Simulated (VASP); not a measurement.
# InPd: energy at fixed spin moment

InPd, Pm-3m (no. 221), 2 atoms in the cell. PBE, fixed spin moment; PAW potentials In_d, Pd (PBE set).

The cell is changed on purpose: volume scaled by 1.06.

Volume against the source cell: 1.06.

## Input

INCAR.step1:
```
PREC = Accurate
ENCUT = 450
EDIFF = 1E-7
NELM = 200
ALGO = Normal
ISMEAR = 1
SIGMA = 0.1
LREAL = False
LASPH = True
LMAXMIX = 4
LORBIT = 11
LWAVE = False
LCHARG = False
GGA = PE
ISPIN = 2
ISIF = 2
NUPDOWN = 0.0
MAGMOM = 0 0
```

INCAR.step2, as INCAR.step1 but for:
```
- NUPDOWN = 0.0
- MAGMOM = 0 0
+ NUPDOWN = 0.13
+ MAGMOM = 0 0.13
```

INCAR.step3 to INCAR.step9 change the same tags: MAGMOM = 0 0.26, 0 0.39, 0 0.52, 0 0.65, 0 0.78, 0 0.91, 0 1.04; NUPDOWN = 0.26, 0.39, 0.52, 0.65, 0.78, 0.91, 1.04.

INCAR.step10, as INCAR.step9 but for:
```
- NUPDOWN = 1.04
```

KPOINTS:
```
k-points
0
Gamma
  12 12 12
```

POSCAR:
```
InPd
1.0
    3.3360556752      0.0000000000      0.0000000000
    0.0000000000      3.3360556752      0.0000000000
    0.0000000000      0.0000000000      3.3360556752
In Pd
1 1
Direct
    0.0000000000      0.0000000000      0.0000000000
    0.5000000000      0.5000000000      0.5000000000
```

Commands (each step's output is kept before the next begins):
```
cat potpaw_PBE.64/In_d/POTCAR potpaw_PBE.64/Pd/POTCAR > POTCAR
cp INCAR.step1 INCAR
mpirun -np 4 vasp_std > vasp.out
rm WAVECAR CHG
cp INCAR.step2 INCAR
mpirun -np 4 vasp_std > vasp.out
rm WAVECAR CHG
cp INCAR.step3 INCAR
mpirun -np 4 vasp_std > vasp.out
rm WAVECAR CHG
cp INCAR.step4 INCAR
mpirun -np 4 vasp_std > vasp.out
rm WAVECAR CHG
cp INCAR.step5 INCAR
mpirun -np 4 vasp_std > vasp.out
rm WAVECAR CHG
cp INCAR.step6 INCAR
mpirun -np 4 vasp_std > vasp.out
rm WAVECAR CHG
cp INCAR.step7 INCAR
mpirun -np 4 vasp_std > vasp.out
rm WAVECAR CHG
cp INCAR.step8 INCAR
mpirun -np 4 vasp_std > vasp.out
rm WAVECAR CHG
cp INCAR.step9 INCAR
mpirun -np 4 vasp_std > vasp.out
rm WAVECAR CHG
cp INCAR.step10 INCAR
mpirun -np 4 vasp_std > vasp.out
```

## Result

- Moment at the minimum, by a parabola through the lowest point and its neighbours (muB per cell): 0.00
- Energy there by the same parabola, against the smallest moment (meV/atom): 0.0
- Moment left free (muB per cell): 0.00

Energy at fixed total moment:

| Moment (muB per cell) | Energy (meV/atom) | Pressure (GPa) |
|---|---|---|
| 0.00 | 0.0 | -2.7 |
| 0.13 | 4.7 | -2.6 |
| 0.26 | 16.3 | -2.5 |
| 0.39 | 42.3 | -2.3 |
| 0.52 | 80.2 | -2.0 |
| 0.65 | 130.6 | -1.4 |
| 0.78 | 189.2 | -0.6 |
| 0.91 | 256.4 | 0.4 |
| 1.04 | 329.0 | 1.4 |

VASP 6.6.1 took 172 s on 4 cores (Intel Xeon Platinum 8259CL @ 2.50GHz (Skylake/Cascade Lake)), a shared host.
